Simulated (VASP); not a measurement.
## FeSi with PBEsol + U: from relaxation to properties

Aim: relax FeSi with PBEsol + U, compute its properties on that cell and hold them against experiment. The steps: relaxing cell and atoms (PBEsol + U), second relaxation, density, ELF and potential (PBEsol + U), bands along the symmetry lines (PBEsol + U), total and projected DOS (PBEsol + U), vibrations at Γ (PBEsol + U), volume scan with PBEsol + U, fit for PBEsol + U and independent-particle dielectric function (PBEsol + U). The start is a cell from a database of measured crystal structures.

Method: PBEsol, DFT+U (Fe d 4 eV), spin-polarised from a ferromagnetic start; plane waves and PAW (Fe, Si), in VASP 6.6.1.

Experimental background.

“Structural investigations on epsilon-FeGe at high pressure and low temperature” (2007, arxiv:cond-mat/0703031) quotes from earlier work for FeSi, cubic B20 (earlier structure refinement): lattice constant a (cubic lattice parameter a) 449.5 ± 0.2 pm [literature value quoted for comparison].

Most raw output is cut from this account.

The database entry behind the starting cell differs from later determinations by our own check (an axis about 1.4 % long against later determinations), so it need not match the best structure at ambient conditions.

## (1) Starting point

Before any relaxation, the start is as follows. Symmetry: P2_13, No. 198, cubic system. The conventional cell has a = 4.551 Å, b = 4.551 Å, c = 4.551 Å, α = 90.00°, β = 90.00°, γ = 90.00°. Fe has 7 Si at 2.32 to 2.55 Å nearest. Nearest to Si lie 7 Fe at 2.32 to 2.55 Å. Farther neighbours are not listed.

## (2) Relaxing cell and atoms (PBEsol + U)

Properties are meant for the cell that this level of theory prefers, so cell and atoms are relaxed first (ISIF = 3) until forces and stress are small; EDIFFG sets the threshold. PBEsol restores the gradient expansion of exchange and is tuned for the cells of solids. A Hubbard U penalises fractional filling of the localised shell, which semilocal functionals favour.

Input file INCAR:

```
SYSTEM = FeSi
PREC = Accurate
ENCUT = 400
EDIFF = 1E-06
NELM = 100
ISMEAR = 0
SIGMA = 0.05
LREAL = .FALSE.
ALGO = Normal
GGA = PS
NBANDS = 36
ISPIN = 2
MAGMOM = 3 3 3 3 0 0 0 0
LDAU = .TRUE.
LDAUTYPE = 2
LDAUL = 2 -1
LDAUU = 4 0
LDAUJ = 0 0
LDAUPRINT = 1
LASPH = .TRUE.
LMAXMIX = 4
LORBIT = 11
LWAVE = .FALSE.
LCHARG = .FALSE.
KPAR = 4
IBRION = 2
NSW = 60
ISIF = 3
EDIFFG = -0.01
```

Input file POSCAR:

```
FeSi
1.0
    4.5507000000      0.0000000000      0.0000000000
    0.0000000000      4.5507000000      0.0000000000
    0.0000000000      0.0000000000      4.5507000000
Fe Si
4 4
Direct
    0.1365200000      0.1365200000      0.1365200000
    0.3634800000      0.8634800000      0.6365200000
    0.6365200000      0.3634800000      0.8634800000
    0.8634800000      0.6365200000      0.3634800000
    0.8424000000      0.8424000000      0.8424000000
    0.6576000000      0.1576000000      0.3424000000
    0.3424000000      0.6576000000      0.1576000000
    0.1576000000      0.3424000000      0.6576000000
```

Input file KPOINTS:

```
Automatic mesh
0
Gamma
5 5 5
0 0 0
```

Potentials, in the order of the species: Fe and Si (PBE family, release 64).

The run is started by

```console
> mpirun -np 4 vasp_std
```

Elapsed: 78 s, on 4 MPI ranks of Intel Xeon 6975P-C (Granite Rapids), shared host; peak memory 0.82 GiB.

The magnetic state follows from one typed start and may not be the lowest. The k-mesh is coarse for a metal. A U on the itinerant d states of such a compound is hard to justify; it moves the bands at the Fermi level and favours large moments. The PAW data sets were made with PBE, which is usual practice but a small mismatch for other functionals. The run keeps the 12 symmetry operations of its start, so it cannot find a distortion of lower symmetry.

Step by step:

| step | energy less that of the first step (eV) | largest force (eV/Å) | pressure (GPa) | volume (Å³) |
| --- | --- | --- | --- | --- |
| 1 | 0.0000 | 0.6185 | -2.39 | 94.24 |
| 2 | -0.0585 | 0.2073 | 1.74 | 91.87 |
| 3 | -0.0585 | 0.2240 | 1.61 | 91.95 |
| 4 | -0.0695 | 0.0821 | -0.30 | 92.97 |
| 5 | -0.0698 | 0.0806 | -0.02 | 92.83 |
| 6 | -0.0706 | 0.0291 | -0.12 | 92.82 |
| 7 | -0.0707 | 0.0164 | -0.18 | 92.82 |
| 8 | -0.0708 | 0.0078 | 0.16 | 92.64 |
| 9 | -0.0708 | 0.0113 | 0.04 | 92.71 |
| 10 | -0.0708 | 0.0115 | -0.07 | 92.71 |
| 11 | -0.0708 | 0.0056 | 0.02 | 92.68 |

| conventional cell, symmetrised | before | after | change |
| --- | --- | --- | --- |
| a (Å) | 4.551 | 4.525 | -0.6 % |
| b (Å) | 4.551 | 4.525 | -0.6 % |
| c (Å) | 4.551 | 4.525 | -0.6 % |
| volume (Å³/atom) | 11.78 | 11.59 | -1.7 % |

The atoms that moved most (Å, as changes of fractional coordinates times the final cell):

```csv
atom,dx,dy,dz,length
Si7,0.026,-0.026,-0.026,0.045
Si8,-0.026,0.026,-0.026,0.045
Si6,-0.026,-0.026,0.026,0.045
Si5,0.026,0.026,0.026,0.045
```

The relaxed structure:

```xyz
8
Lattice="4.5255 0.0000 0.0000 0.0000 4.5255 0.0000 0.0000 0.0000 4.5255" Properties=species:S:1:pos:R:3 pbc="T T T"
Fe    0.6158    0.6158    0.6158
Fe    1.6470    3.9097    2.8785
Fe    2.8785    1.6470    3.9097
Fe    3.9097    2.8785    1.6470
Si    3.8380    3.8380    3.8380
Si    2.9502    0.6875    1.5752
Si    1.5752    2.9502    0.6875
Si    0.6875    1.5752    2.9502
```

Numbers from this step:

```
electrons                                         : 48
bands                                             : 36
irreducible k-points                              : 11
symmetry operations                               : 12
free energy (TOTEN)                               : -47.89 eV
energy at zero smearing                           : -47.89 eV
Fermi energy                                      : 9.638 eV
pressure                                          : 0.02381 GPa
moment of the cell, from the last line of the log : 7.884 μB
metallic                                          : yes
SCF cycles over all ionic steps                   : 84
```

Spin moment in the PAW sphere by atom:

```
atom  spin moment in the PAW sphere (μB)
 Fe1                                2.27
 Fe2                                2.27
 Fe3                                2.27
 Fe4                                2.27
 Si5                               -0.11
 Si6                               -0.11
 Si7                               -0.11
 Si8                               -0.11
```

It ends with a largest force of 0.006 eV/Å and a pressure of 0.02 GPa. The volume lies -1.7 % from that of the database's start, which holds the thermal and zero-point expansion of its experiment.

## (3) Second relaxation

The basis stayed that of the start cell while the cell moved. A rerun from the cell reached resets it; the error of the finite cutoff stays.

INCAR is that of step 2.

Input file POSCAR:

```
FeSi
1.0
    4.5254615967      0.0000000000      0.0000000000
    0.0000000000      4.5254615967      0.0000000000
    0.0000000000      0.0000000000      4.5254615967
Fe Si
4 4
Direct
    0.1360686854      0.1360686854      0.1360686854
    0.3639313146      0.8639313146      0.6360686854
    0.6360686854      0.3639313146      0.8639313146
    0.8639313146      0.6360686854      0.3639313146
    0.8480858437      0.8480858437      0.8480858437
    0.6519141563      0.1519141563      0.3480858437
    0.3480858437      0.6519141563      0.1519141563
    0.1519141563      0.3480858437      0.6519141563
```

KPOINTS is that of step 2.

The run is started by

```console
> mpirun -np 4 vasp_std
```

Wall time 16 s (4 MPI ranks); peak memory 0.78 GiB.

Little changed from the start: no atom moved by 0.005 Å and no cell edge by 0.1 %.

This step gave:

```yaml
pressure: 0.05075 GPa
scf_cycles_over_all_ionic_steps: 20
```

It ends with a largest force of 0.006 eV/Å and a pressure of 0.05 GPa. The volume moved by under 0.01 %: the run met its threshold at the first step.

## (4) Density, ELF and potential (PBEsol + U)

A single point on the relaxed cell gives a clean self-consistent state, with density, ELF and potential written out.

Changes to INCAR since step 3:

```diff
@@ -23,7 +23,5 @@
 LWAVE = .FALSE.
-LCHARG = .FALSE.
-KPAR = 4
-IBRION = 2
-NSW = 60
-ISIF = 3
-EDIFFG = -0.01
+LCHARG = .TRUE.
+ISIF = 2
+LELF = .TRUE.
+LVHAR = .TRUE.
```

POSCAR is that of step 3.

KPOINTS is that of step 3.

The run is started by

```console
> mpirun -np 4 vasp_std
```

Elapsed: 18 s, on 4 MPI ranks; peak memory 0.52 GiB.

With spin, VASP writes an ELF for each channel.

Numbers from this step:

```
SCF cycles : 20
```

Valence electrons inside each PAW sphere by angular momentum. Sphere charges, by row:

| atom | s (e) | p (e) | d (e) | tot (e) |
| --- | --- | --- | --- | --- |
| Fe1 | 0.429 | 0.613 | 6.515 | 7.557 |
| Fe2 | 0.429 | 0.613 | 6.515 | 7.557 |
| Fe3 | 0.429 | 0.613 | 6.515 | 7.557 |
| Fe4 | 0.429 | 0.613 | 6.515 | 7.557 |
| Si5 | 0.748 | 0.884 | 0 | 1.632 |
| Si6 | 0.748 | 0.884 | 0 | 1.632 |
| Si7 | 0.748 | 0.884 | 0 | 1.632 |
| Si8 | 0.748 | 0.884 | 0 | 1.632 |

Spin density in the ac plane at fractional y = 0.136, with atoms of Fe and Si within 0.2 Å of it.

Ten even steps from '_' (0.0 e/Å³) to '@' (3.0 e/Å³), each cell a mean:
```
____________________________
____________________________
____________________________
____________________________
____________________________
____________________________
____________________________
____________________________
____________________________
__....______________________
..==++::____________________
--%%@@++..__________________
--**%%==..__________________
..::--..____________________
```
Columns run along a (4.5 Å), rows up along c (4.5 Å). Atoms in or near the plane, at fractional coordinates: Fe at (0.14, 0.14), Si at (0.65, 0.35).

Valence density in the ac plane at fractional y = 0.136, with atoms of Fe and Si within 0.2 Å of it. It is the smooth field of the valence electrons, not physical close to the nuclei.

Ten steps, logarithmic in the rise over the least value, from '_' (-0.1 e/Å³) to '@' (7.4 e/Å³), each cell a mean:
```
========--------------------
--====------------====------
----==----------------------
--========------------------
----======------------------
----======----======--------
------==----==========------
------------====------==----
------------====::__::====--
==++++++==--====--..--======
**%%%%##++========--========
##@@@@%%++------============
##@@@@%%++----------------==
++####**==----------------==
```
Columns run along a (4.5 Å), rows up along c (4.5 Å). Atoms in or near the plane, at fractional coordinates: Fe at (0.14, 0.14), Si at (0.65, 0.35).

ELF of up spins in the ac plane at fractional y = 0.136, with atoms of Fe and Si within 0.2 Å of it. It is the smooth field of the valence electrons, not physical close to the nuclei.

Ten even steps from '_' (0.00) to '@' (0.66), each cell a mean:
```
--------::----::----==++++==
++========----::::--==++****
########++==--::::--==++**##
##%%@@%%**==--------==++++**
**%%@@@@**======++++++++==++
++##@@%%**++++##%%%%##++====
++**%%##**++##@@@@%%%%##++==
==++++++++**@@@@##++++####++
--------==**@@%%--..--##%%**
--::::::--++@@%%--::==@@%%++
::____..--==%%@@##**%%@@##==
________::--**%%@@@@@@%%++--
..______::--==++**####**==--
::..__..::::----======++==--
```
Columns run along a (4.5 Å), rows up along c (4.5 Å). Atoms in or near the plane, at fractional coordinates: Fe at (0.14, 0.14), Si at (0.65, 0.35).

In this run the pressure is 0.05 GPa, small enough to go on.

## (5) Bands along the symmetry lines (PBEsol + U)

Levels along the symmetry lines show where the bands peak and cross; KPOINTS_OPT computes them in the converged potential.

Changes to INCAR since step 4:

```diff
@@ -10,5 +10,5 @@
 GGA = PS
-NBANDS = 36
+NBANDS = 48
 ISPIN = 2
-MAGMOM = 3 3 3 3 0 0 0 0
+MAGMOM = 2.274 2.274 2.274 2.274 -0.109 -0.109 -0.109 -0.109
 LDAU = .TRUE.
@@ -23,5 +23,3 @@
 LWAVE = .FALSE.
-LCHARG = .TRUE.
-ISIF = 2
-LELF = .TRUE.
-LVHAR = .TRUE.
+LCHARG = .FALSE.
+KPAR = 4
```

POSCAR is that of step 4.

KPOINTS is that of step 4.

Input file KPOINTS_OPT:

```
Line mode
12
Line-mode
Reciprocal
  0.00000000   0.00000000   0.00000000 GAMMA
  0.00000000   0.50000000   0.00000000 X

  0.00000000   0.50000000   0.00000000 X
  0.50000000   0.50000000   0.00000000 M

  0.50000000   0.50000000   0.00000000 M
  0.00000000   0.00000000   0.00000000 GAMMA

  0.00000000   0.00000000   0.00000000 GAMMA
  0.50000000   0.50000000   0.50000000 R

  0.50000000   0.50000000   0.50000000 R
  0.00000000   0.50000000   0.00000000 X

  0.50000000   0.50000000   0.00000000 M
  0.50000000   0.50000000   0.50000000 R
```

The run is started by

```console
> mpirun -np 4 vasp_std
```

Elapsed: 51 s, on 4 MPI ranks; peak memory 0.99 GiB.

This step gave:

- bands: 48
- pressure: 0.04706 GPa

Spin up. The electronic bands at the labelled points (eV, zero at the Fermi level; # counts the bands kept):

```
          point    #24    #25    #26    #27    #28    #29   #30   #31
              Γ  -2.19  -2.19  -2.19   1.38   1.38   1.38  1.82  1.82
0.45 of the way  -2.30  -2.20  -0.74   0.18   0.38   0.54  1.03  2.57
              X  -2.34  -2.34  -0.65  -0.65  -0.20  -0.20  3.29  3.29
0.55 of the way  -2.16  -2.16  -0.80  -0.80   1.13   1.13  1.64  1.64
              M  -1.51  -1.51  -1.23  -1.23   0.72   0.72  1.20  1.20
0.45 of the way  -2.49  -2.18  -0.71   0.07   0.52   0.95  1.21  1.93
              Γ  -2.19  -2.19  -2.19   1.38   1.38   1.38  1.82  1.82
0.55 of the way  -2.64  -2.21  -1.48  -0.15   0.48   2.07  2.12  2.87
              R  -2.37  -2.37  -2.37  -2.37   4.63   4.63  4.63  4.63
0.45 of the way  -2.55  -2.55  -1.17  -1.17   1.53   1.53  2.92  2.92
              X  -2.34  -2.34  -0.65  -0.65  -0.20  -0.20  3.29  3.29
      jump to M  -1.51  -1.51  -1.23  -1.23   0.72   0.72  1.20  1.20
0.45 of the way  -2.23  -2.23  -1.70  -1.70   2.00   2.00  2.85  2.85
              R  -2.37  -2.37  -2.37  -2.37   4.63   4.63  4.63  4.63
```

Of the projections kept (Fe, Si), the largest for each band there; the rest of the weight can lie on other orbitals:

```csv
point,#24,#25,#26,#27,#28,#29,#30,#31
Γ,Fe 0.91,Fe 0.91,Fe 0.91,Fe 0.51,Fe 0.51,Fe 0.51,Fe 0.64,Fe 0.64
X,Fe 0.88,Fe 0.88,Fe 0.83,Fe 0.83,Fe 0.78,Fe 0.78,Fe 0.59,Fe 0.59
M,Fe 0.78,Fe 0.78,Fe 0.78,Fe 0.78,Fe 0.71,Fe 0.71,Fe 0.72,Fe 0.72
Γ,Fe 0.91,Fe 0.91,Fe 0.91,Fe 0.51,Fe 0.51,Fe 0.51,Fe 0.64,Fe 0.64
R,Fe 0.94,Fe 0.94,Fe 0.94,Fe 0.94,Si 0.76,Si 0.76,Si 0.76,Si 0.76
X,Fe 0.88,Fe 0.88,Fe 0.83,Fe 0.83,Fe 0.78,Fe 0.78,Fe 0.59,Fe 0.59
```

Spin down. The electronic bands at the labelled points (eV, zero at the Fermi level; # counts the bands kept):

```csv
point,#16,#17,#18,#19,#20,#21,#22,#23
Γ,-1.75,-1.75,-1.75,0.56,0.56,0.56,1.26,1.26
0.45 of the way,-1.79,-1.71,-1.33,0.11,0.37,0.84,1.10,1.19
X,-1.44,-1.44,-0.81,-0.81,0.65,0.65,0.97,0.97
0.55 of the way,-1.27,-1.27,-0.69,-0.69,0.25,0.25,0.92,0.92
M,-1.13,-1.13,-0.60,-0.60,-0.23,-0.23,0.88,0.88
0.45 of the way,-1.60,-1.29,-1.16,-0.03,0.09,0.60,0.80,1.10
Γ,-1.75,-1.75,-1.75,0.56,0.56,0.56,1.26,1.26
0.55 of the way,-1.31,-1.19,-1.04,-0.11,0.07,0.61,0.67,0.74
R,-0.19,-0.19,-0.19,-0.19,0.11,0.11,0.11,0.11
0.45 of the way,-1.00,-1.00,-0.63,-0.63,0.24,0.24,0.68,0.68
X,-1.44,-1.44,-0.81,-0.81,0.65,0.65,0.97,0.97
jump to M,-1.13,-1.13,-0.60,-0.60,-0.23,-0.23,0.88,0.88
0.45 of the way,-0.86,-0.86,-0.43,-0.43,-0.09,-0.09,0.64,0.64
R,-0.19,-0.19,-0.19,-0.19,0.11,0.11,0.11,0.11
```

Of the projections kept (Fe, Si), the largest for each band there; the rest of the weight can lie on other orbitals:

```csv
point,#16,#17,#18,#19,#20,#21,#22,#23
Γ,Fe 0.94,Fe 0.94,Fe 0.94,Fe 0.96,Fe 0.96,Fe 0.96,Fe 1.00,Fe 1.00
X,Fe 0.92,Fe 0.92,Fe 0.96,Fe 0.96,Fe 0.98,Fe 0.98,Fe 0.98,Fe 0.98
M,Fe 0.95,Fe 0.95,Fe 0.94,Fe 0.94,Fe 0.95,Fe 0.95,Fe 0.98,Fe 0.98
Γ,Fe 0.94,Fe 0.94,Fe 0.94,Fe 0.96,Fe 0.96,Fe 0.96,Fe 1.00,Fe 1.00
R,Fe 0.98,Fe 0.98,Fe 0.98,Fe 0.98,Fe 0.94,Fe 0.94,Fe 0.94,Fe 0.94
X,Fe 0.91,Fe 0.91,Fe 0.96,Fe 0.96,Fe 0.98,Fe 0.98,Fe 0.98,Fe 0.98
```

There is no gap at this level.

Spin up: of the bands kept, 3 cross the Fermi level on this path. Spin down: of the bands kept, 3 cross the Fermi level on this path.

## (6) Total and projected DOS (PBEsol + U)

Here the states are counted by energy and projected on the atoms. The mesh is finer than in the run before.

Changes to INCAR since step 5:

```diff
@@ -5,3 +5,3 @@
 NELM = 100
-ISMEAR = 0
+ISMEAR = -5
 SIGMA = 0.05
@@ -25 +25,2 @@
 KPAR = 4
+NEDOS = 2001
```

POSCAR is that of step 5.

Input file KPOINTS:

```
Automatic mesh
0
Gamma
7 7 7
0 0 0
```

The run is started by

```console
> mpirun -np 4 vasp_std
```

The job ended after 34 s (4 MPI ranks; peak memory 1 GiB).

With tetrahedra the forces and stress of a metal are not exact derivatives of the energy.

Numbers from this step:

```yaml
irreducible_k_points: 24
free_energy_toten: -47.88 eV
fermi_energy: 9.660 eV
pressure: 0.5777 GPa
moment_of_the_cell_from_the_last_line_of_the_log: 7.918 μB
dos_at_the_fermi_level: 3.893 states/eV/cell
```

The density of states has structure finer than the step of the table below, so its rows give means over 0.5 eV, whole bins alone (the curve runs from -12.0 to 2.31 eV). Peaks (eV: height): total down -2.12: 6.26, -1.51: 6.19, 0.78: 5.13, 1.39: 8.42; total up -5.33: 9.23, -5.02: 9.72, -3.65: 10.8, -3.50: 12.6; Fe d up -5.33: 6.55, -5.02: 7.74, -3.65: 9.31, -3.50: 11.1; Fe d down -1.51: 4.51, 0.09: 3.11, 0.78: 4.40, 1.39: 7.68; Si p up -5.94: 0.436, -5.71: 0.473, -5.33: 0.642, 2.08: 0.407.

States under -12.0 eV and over 2.3 eV are left out. The density of states by energy, zero at the Fermi level; means over each step; 7 of 12 lines; values in states/eV/cell:

```
energy (eV)  total down  total up  Fe d up  Fe d down  Si p up  Si p down  Fe p up
      -11.5       0.464     0.474   0.0118    0.00700   0.0130     0.0137   0.0290
      -11.0       0.776     0.764   0.0329     0.0173   0.0252     0.0270   0.0584
      -10.5       0.990      1.08   0.0675     0.0300   0.0360     0.0351   0.0991
      -10.0       0.437     0.483   0.0455     0.0181   0.0181     0.0181   0.0456
       -9.5       0.449     0.657   0.0870     0.0278   0.0410     0.0301   0.0422
       -9.0        1.16      1.51    0.269     0.0908   0.0900     0.0813   0.0957
       -8.5       0.971     0.961    0.229     0.0936   0.0502     0.0675   0.0567
       -8.0       0.668     0.968    0.302     0.0806   0.0371     0.0429   0.0464
       -7.5       0.636     0.355   0.0800     0.0880   0.0530     0.0379   0.0175
       -7.0       0.713      1.75    0.618     0.0810    0.257     0.0996   0.0690
       -6.5       0.775      1.89    0.819     0.0988    0.241      0.152   0.0728
       -6.0        1.45      2.74     1.50      0.233    0.299      0.291    0.113
       -5.5        1.51      4.27     2.89      0.282    0.338      0.302    0.156
       -5.0        1.12      6.51     5.08      0.214    0.245      0.228    0.199
       -4.5        2.13      6.51     5.06      0.519    0.274      0.394    0.218
       -4.0        1.20      4.80     3.83      0.389    0.175      0.217    0.166
       -3.5        2.61      8.09     7.11       1.09    0.166      0.410    0.141
       -3.0        2.44      3.28     2.75       1.10   0.0902      0.322    0.112
       -2.5        3.46      2.61     1.75       1.79    0.168      0.376    0.185
       -2.0        4.66      1.57    0.907       2.87    0.128      0.324    0.160
       -1.5        5.06     0.636    0.397       3.67   0.0554      0.238   0.0397
       -1.0        2.94      1.35    0.712       2.24    0.161     0.0937    0.107
       -0.5        1.70      1.24    0.610       1.36    0.153     0.0604   0.0929
        0.0        2.44     0.926    0.442       2.01   0.0980     0.0610   0.0550
        0.5        3.11      1.23    0.501       2.62    0.163     0.0613   0.0786
        1.0        3.15      1.59    0.581       2.74    0.229     0.0464    0.100
        1.5        4.36      1.40    0.449       3.86    0.221      0.114   0.0878
        2.0        2.45      1.90    0.563       1.91    0.315      0.127    0.130
```

The finer mesh and the other smearing move the Fermi level by +0.02 eV from the 5×5×5 run, a small shift, which tests the Fermi level alone. Of the states within 0.3 eV of the Fermi level, the largest shares in the PAW spheres are Fe d 72 % and Si p 5 %. The rest lies in smaller channels or between the spheres.

## (7) Vibrations at Γ (PBEsol + U)

Zone-centre modes test whether the atoms sit at a minimum within this cell. IBRION = 6 takes the force constants from differences of forces between displaced cells, so the forces must be tight.

Changes to INCAR since step 6:

```diff
@@ -3,6 +3,6 @@
 ENCUT = 400
-EDIFF = 1E-06
+EDIFF = 1E-08
 NELM = 100
-ISMEAR = -5
-SIGMA = 0.05
+ISMEAR = 1
+SIGMA = 0.2
 LREAL = .FALSE.
@@ -10,3 +10,3 @@
 GGA = PS
-NBANDS = 48
+NBANDS = 36
 ISPIN = 2
@@ -25,2 +25,6 @@
 KPAR = 4
-NEDOS = 2001
+IBRION = 6
+NFREE = 2
+POTIM = 0.015
+ISIF = 2
+NSW = 1
```

POSCAR is that of step 6.

KPOINTS is that of step 6.

The run is started by

```console
> mpirun -np 4 vasp_std
```

The job ended after 50 min (4 MPI ranks; peak memory 3.8 GiB).

The electronic loop ended without reaching EDIFF, so its numbers are not used.

[end of part 1 of 2]

[Lines on the potential files, build, host, timing and source positions are cut from VASP's logs without a mark.]

[Logs are printed without paths, hosts, clocks, repeated set-up lines and the standing remarks that a program may print on its own settings, such as how far it seeks lower states.]

[Hosts, paths, dates, database ids (printed as entryN), source tags and the programs' standing remarks are cut or masked in the printed files.]

[A measured line is paired with the nearest computed mode of its activity, which favours agreement.]

[In band tables of VASP the shares of atoms and orbitals are scaled to a sum of 1 inside the atoms' spheres.]
